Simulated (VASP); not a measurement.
# La3Tl (Pm-3m) in VASP: further runs, part 2 of 2

VASP 6.6.1.

## Step 4: Relaxation of cell and atoms, r2SCAN

POSCAR

```
La3Tl
1.0
    5.1277870000      0.0000000000      0.0000000000
    0.0000000000      5.1277870000      0.0000000000
    0.0000000000      0.0000000000      5.1277870000
Tl La
1 3
Direct
    0.0000000000      0.0000000000      0.0000000000
    0.0000000000      0.5000000000      0.5000000000
    0.5000000000      0.0000000000      0.5000000000
    0.5000000000      0.5000000000      0.0000000000
```

INCAR.step1

```
SYSTEM = La3Tl
PREC = Accurate
ENCUT = 600
ISMEAR = -1
SIGMA = 0.1
LREAL = .FALSE.
LASPH = .TRUE.
NELM = 60
GGA = PE
ALGO = Normal
EDIFF = 1E-4
LWAVE = .TRUE.
LCHARG = .FALSE.
```

INCAR.step2

```
SYSTEM = La3Tl
PREC = Accurate
ENCUT = 600
EDIFF = 1E-6
ISMEAR = -1
SIGMA = 0.1
LREAL = .FALSE.
LASPH = .TRUE.
NELM = 60
ALGO = Normal
ISIF = 3
LWAVE = .FALSE.
LCHARG = .FALSE.
METAGGA = R2SCAN
LMIXTAU = .TRUE.
IBRION = 2
NSW = 60
EDIFFG = -0.01
ISTART = 1
```

KPOINTS

```
regular mesh
0
G
  4 4 4
  0 0 0
```

Potentials or basis: VASP PAW PBE potentials, release 64 (Tl_d, La).

Run with:

```sh
$ cat potpaw_PBE.64/Tl_d/POTCAR potpaw_PBE.64/La/POTCAR > POTCAR
$ cp INCAR.step1 INCAR
$ mpirun -np 1 vasp_std > vasp.out
$ cp INCAR.step2 INCAR
$ mpirun -np 1 vasp_std > vasp.out
```

OUTCAR:

```text
SYSTEM = La3Tl
   PREC = Accurate
   ENCUT = 600
   EDIFF = 1E-6
   ISMEAR = -1
   LREAL = .FALSE.
   LASPH = .TRUE.
   NELM = 60
   ISIF = 3
   METAGGA = R2SCAN
   IBRION = 2
   NSW = 60
   EDIFFG = -0.01
   ISTART = 1

 ion  position               nearest neighbor table
   1  0.000  0.000  0.000-   2 3.63   3 3.63   4 3.63   2 3.63   3 3.63   2 3.63   4 3.63   2 3.63
                             3 3.63   4 3.63   3 3.63   4 3.63
   2  0.000  0.500  0.500-   1 3.63   3 3.63   4 3.63   1 3.63   4 3.63   1 3.63   3 3.63   1 3.63
                             3 3.63   4 3.63   4 3.63   3 3.63
   3  0.500  0.000  0.500-   1 3.63   2 3.63   4 3.63   1 3.63   4 3.63   2 3.63   4 3.63   4 3.63
                             1 3.63   2 3.63   1 3.63   2 3.63
   4  0.500  0.500  0.000-   1 3.63   2 3.63   3 3.63   2 3.63   3 3.63   1 3.63   3 3.63   3 3.63
                             1 3.63   2 3.63   2 3.63   1 3.63

  LATTYP: Found a simple cubic cell.
 ALAT       =     5.1277870000

  Lattice vectors:

 A1 = (   5.1277870000,   0.0000000000,   0.0000000000)
 A2 = (   0.0000000000,   5.1277870000,   0.0000000000)
 A3 = (   0.0000000000,   0.0000000000,   5.1277870000)

Analysis of symmetry for initial positions (statically):
=====================================================================
 Subroutine PRICEL returns:
 Original cell was already a primitive cell.

 Routine SETGRP: Setting up the symmetry group for a
 simple cubic supercell.

 Subroutine GETGRP returns: Found 48 space group operations
 (whereof 48 operations were pure point group operations)
 out of a pool of 48 trial point group operations.

The static configuration has the point symmetry O_h .

Analysis of symmetry for dynamics (positions and initial velocities):
=====================================================================
 Subroutine PRICEL returns:
 Original cell was already a primitive cell.

 Routine SETGRP: Setting up the symmetry group for a
 simple cubic supercell.

 Subroutine GETGRP returns: Found 48 space group operations
 (whereof 48 operations were pure point group operations)
 out of a pool of 48 trial point group operations.

[... 99 lines left out ...]
   PSTRESS=    0.0 pullay stress
   NELECT =      46.0000    total number of electrons
   NUPDOWN=      -1.0000    fix difference up-down
   EMIN   =  10.00;   EMAX   =-10.00  energy-range for DOS
   EFERMI =   0.00;   METHOD = LEGACY
   ISMEAR =    -1;   SIGMA  =   0.10  broadening in eV -4-tet -1-fermi 0-gaus
   EFERMI_NEDOS =   21; number of points for ismear=-14 and -15
   IALGO  =     38    algorithm
   IMIX   =      4    mixing-type and parameters
     AMIX     =   0.40;   BMIX     =  1.00
     AMIX_MAG =   1.60;   BMIX_MAG =  1.00
  volume/ion in A,a.u.               =      33.71       227.47
  Fermi-wavevector in a.u.,A,eV,Ry     =   1.143925  2.161704 17.804092  1.308564
  Thomas-Fermi vector in A             =   2.280618
   LORBIT       =      0    0 simple, 1 ext, 2 COOP (PROOUT), +10 PAW based schemes
   METAGGA = R2SCAN    functional components
   LHFCALC =     F    Hartree Fock is set to
   AEXX    =    0.0000 exact exchange contribution
   IVDW    =     0    specifies the selected vdW correction
   LEPSILON=     F    determine dielectric tensor
   LRPA    =     F    only Hartree local field effects (RPA)
 conjugate gradient relaxation of ions
 non-spin polarized calculation
  energy-cutoff  :      600.00
  volume of cell :      134.83
 maximum number of plane-waves:      4632
 NGX is ok and might be reduce to    42
   NGX = 21   NGY = 21   NGZ = 21

--------------------------------------- Ionic step        1  -------------------------------------------

 number of electron      46.0000000 magnetization

 Free energy of the ion-electron system (eV)
  ---------------------------------------------------
  ext. energy  EPLUGINS =         0.00000000
  ---------------------------------------------------
  free energy    TOTEN  =      -143.69568502 eV

  energy without entropy =     -143.48114971  energy(sigma->0) =     -143.58841737

------------------------ aborting loop because EDIFF is reached ----------------------------------------

  FORCE on cell =-STRESS in cart. coord.  units (eV):
  Direction    XX          YY          ZZ          XY          YZ          ZX
  --------------------------------------------------------------------------------------
  -------------------------------------------------------------------------------------
  Total       -1.0074168     -1.0074168     -1.0074168     -0.0000000      0.0000000     -0.0000000
  in kB      -11.9709838    -11.9709838    -11.9709838     -0.0000000      0.0000000     -0.0000000
  external PRESSURE =     -11.9709838 kB  Pullay stress =       0.0000000 kB
[... 63 lines left out ...]
--------------------------------------- Ionic step        3  -------------------------------------------

 number of electron      46.0000001 magnetization

 Free energy of the ion-electron system (eV)
  ---------------------------------------------------
  ext. energy  EPLUGINS =         0.00000000
  ---------------------------------------------------
  free energy    TOTEN  =      -143.71221154 eV

  energy without entropy =     -143.50510521  energy(sigma->0) =     -143.60865838

 E-fermi :   8.3244     XC(G=0): -10.6884

 val. band max:        8.3087275429   @ k =   0.2500   0.2500   0.0000
 cond. band min:       8.3324042409   @ k =   0.2500   0.2500   0.2500
 fundamental gap:      0.0236766980
 Fermi energy:         8.3244129684

 k-point     1 :       0.0000    0.0000    0.0000
  band No.  band energies     occupation
      1     -25.8257      2.00000
      2     -25.4867      2.00000
      3     -25.4867      2.00000
      4      -9.6676      2.00000
      5      -9.6676      2.00000
      6      -9.6676      2.00000
[... 320 lines left out ...]
  FREE ENERGIE OF THE ION-ELECTRON SYSTEM (eV)
  ---------------------------------------------------
  free  energy   TOTEN  =      -143.7122115444 eV

  energy  without entropy=     -143.5051052105  energy(sigma->0) =     -143.60865838

 reached required accuracy - stopping structural energy minimisation
```

OSZICAR.step1:

```text
N       E                     dE             d eps       ncg     rms          rms(c)
DAV:   1     0.601332140863E+03    0.60133E+03   -0.18334E+04   540   0.268E+03
DAV:   2     0.138326968923E+03   -0.46301E+03   -0.45404E+03   828   0.442E+02
DAV:   3    -0.532921452467E+00   -0.13886E+03   -0.13724E+03   916   0.266E+02
DAV:   4    -0.161901378605E+02   -0.15657E+02   -0.15374E+02  1000   0.105E+02
DAV:   5    -0.179968836281E+02   -0.18067E+01   -0.17189E+01  1072   0.293E+01    0.498E+00
DAV:   6    -0.178813540553E+02    0.11553E+00   -0.30810E+00   928   0.112E+01    0.282E+00
DAV:   7    -0.178986675915E+02   -0.17314E-01   -0.31655E-01  1008   0.436E+00    0.148E+00
DAV:   8    -0.179079819795E+02   -0.93144E-02   -0.69301E-02   976   0.200E+00    0.203E-01
DAV:   9    -0.179087196125E+02   -0.73763E-03   -0.42060E-03  1008   0.565E-01    0.108E-01
DAV:  10    -0.179088305679E+02   -0.11096E-03   -0.50765E-04   560   0.202E-01    0.344E-02
DAV:  11    -0.179088298930E+02    0.67483E-06   -0.11669E-04   408   0.198E-01
   1 F= -.17908830E+02 E0= -.17797648E+02  d E =-.222363E+00
```

Run time: 6.3 min. Hardware: 1 thread of Intel Xeon Platinum 8488C (Sapphire Rapids), shared host; peak memory 0.31 GiB.

Results:

- Free energy: -143.7122 eV
- Relaxed volume: 32.64 Å³/atom
- Relaxed cell: a = 5.073 Å, b = 5.073 Å, c = 5.073 Å, α = 90.00°, β = 90.00°, γ = 90.00°
- Space group after relaxing (to 0.05 Å): Pm-3m (No. 221)
- Energy gained by relaxing: 4.1 meV/atom
- Ionic steps: 3
- Pressure after relaxing: 0.0 GPa
- Band gap on the k mesh: zero (band 23 reaches 8.50 eV, above the bottom of band 24 at 7.62 eV)

The path:
| step | energy change (eV) | largest force (eV/Å) | pressure (GPa) | volume (Å³) |
| --- | --- | --- | --- | --- |
| 1 | 0.0000 | 0.0000 | -1.20 | 134.83 |
| 2 | -0.0162 | 0.0000 | 0.18 | 129.98 |
| 3 | -0.0165 | 0.0000 | 0.00 | 130.55 |

Final structure:
```
CELL_PARAMETERS angstrom
5.07288 0.00000 0.00000
0.00000 5.07288 0.00000
0.00000 0.00000 5.07288
ATOMIC_POSITIONS crystal
Tl 0.00000 0.00000 0.00000
La 0.00000 0.50000 0.50000
La 0.50000 0.00000 0.50000
La 0.50000 0.50000 0.00000
```

Caveat: the PAW data sets were made with another functional, which shifts forces and pressure a little; spin-orbit coupling is left out, which moves the levels of the heavy elements.

## Step 5: The runs side by side

| task | cell | k mesh | cutoff (eV) | gap on the mesh (eV) | pressure (GPa) |
| --- | --- | --- | --- | --- | --- |
| single point | a = 5.128 Å, 4 atoms | 7 × 7 × 7 | 520 | none | -1.2 |
| single point | a = 5.071 Å, 4 atoms | 4 × 4 × 4 | 520 | none | 0.0 |
| relaxation of cell and atoms | relaxed from a = 5.128 Å, 4 atoms | 4 × 4 × 4 | 600 | none | 0.0 |

Alike in all rows: level r2SCAN; potentials or basis VASP PAW PBE potentials, release 64 (Tl_d, La); no spin polarisation; smearing fermi-dirac 0.1 eV.

Caveats: the PAW data sets were made with another functional, which shifts forces and pressure a little; spin-orbit coupling is left out, which moves the levels of the heavy elements.

Absolute energies hang on the potentials; compare differences alone.
